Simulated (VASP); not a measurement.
Here is a VASP 6.6.1 calculation.

INCAR

```
PREC = Accurate
ENCUT = 520
EDIFF = 1E-7
ISMEAR = -1
SIGMA = 0.05
LREAL = F
LASPH = T
NELM = 100
ALGO = Normal
ISIF = 2
LWAVE = F
LCHARG = F
ISPIN = 2
MAGMOM = 2 2 0 0
LORBIT = 11
LMAXMIX = 4
GGA = PE
NBANDS = 27
```

Contents of KPOINTS:

```
regular mesh
0
Gamma
  7 7 6
```

The input POSCAR:

```
CoS
1.0
    3.6233752500      0.0000000000      0.0000000000
    0.0000000000      3.6233752500      0.0000000000
    0.0000000000      0.0000000000      5.0128859400
Co S
2 2
Direct
    0.4894850000      0.4936730000     -0.0027170000
   -0.0010750000      0.0048870000     -0.0022420000
   -0.0057530000      0.5004170000      0.2347890000
    0.4968110000     -0.0128360000      0.7650280000
```

Potentials or basis: VASP PAW PBE potentials, release 64 (Co, S).

The run is started by

```bash
$ cat potpaw_PBE.64/Co/POTCAR potpaw_PBE.64/S/POTCAR > POTCAR
$ mpirun -np 1 vasp_std > vasp.out
```

(1) What does it give for the largest force?

(2) What does it give for the site moments?

## Answers

(1) 0.621 eV/Å.

(2) Co +0.44, +0.45; S +0.03, +0.02 μB.

Time and hardware: the PBE single point behind this (4 atoms in its input) took 5.3 min (wall time) on one MPI rank of Intel Xeon Platinum 8559C (Emerald Rapids). The host was shared, so the time is rough.
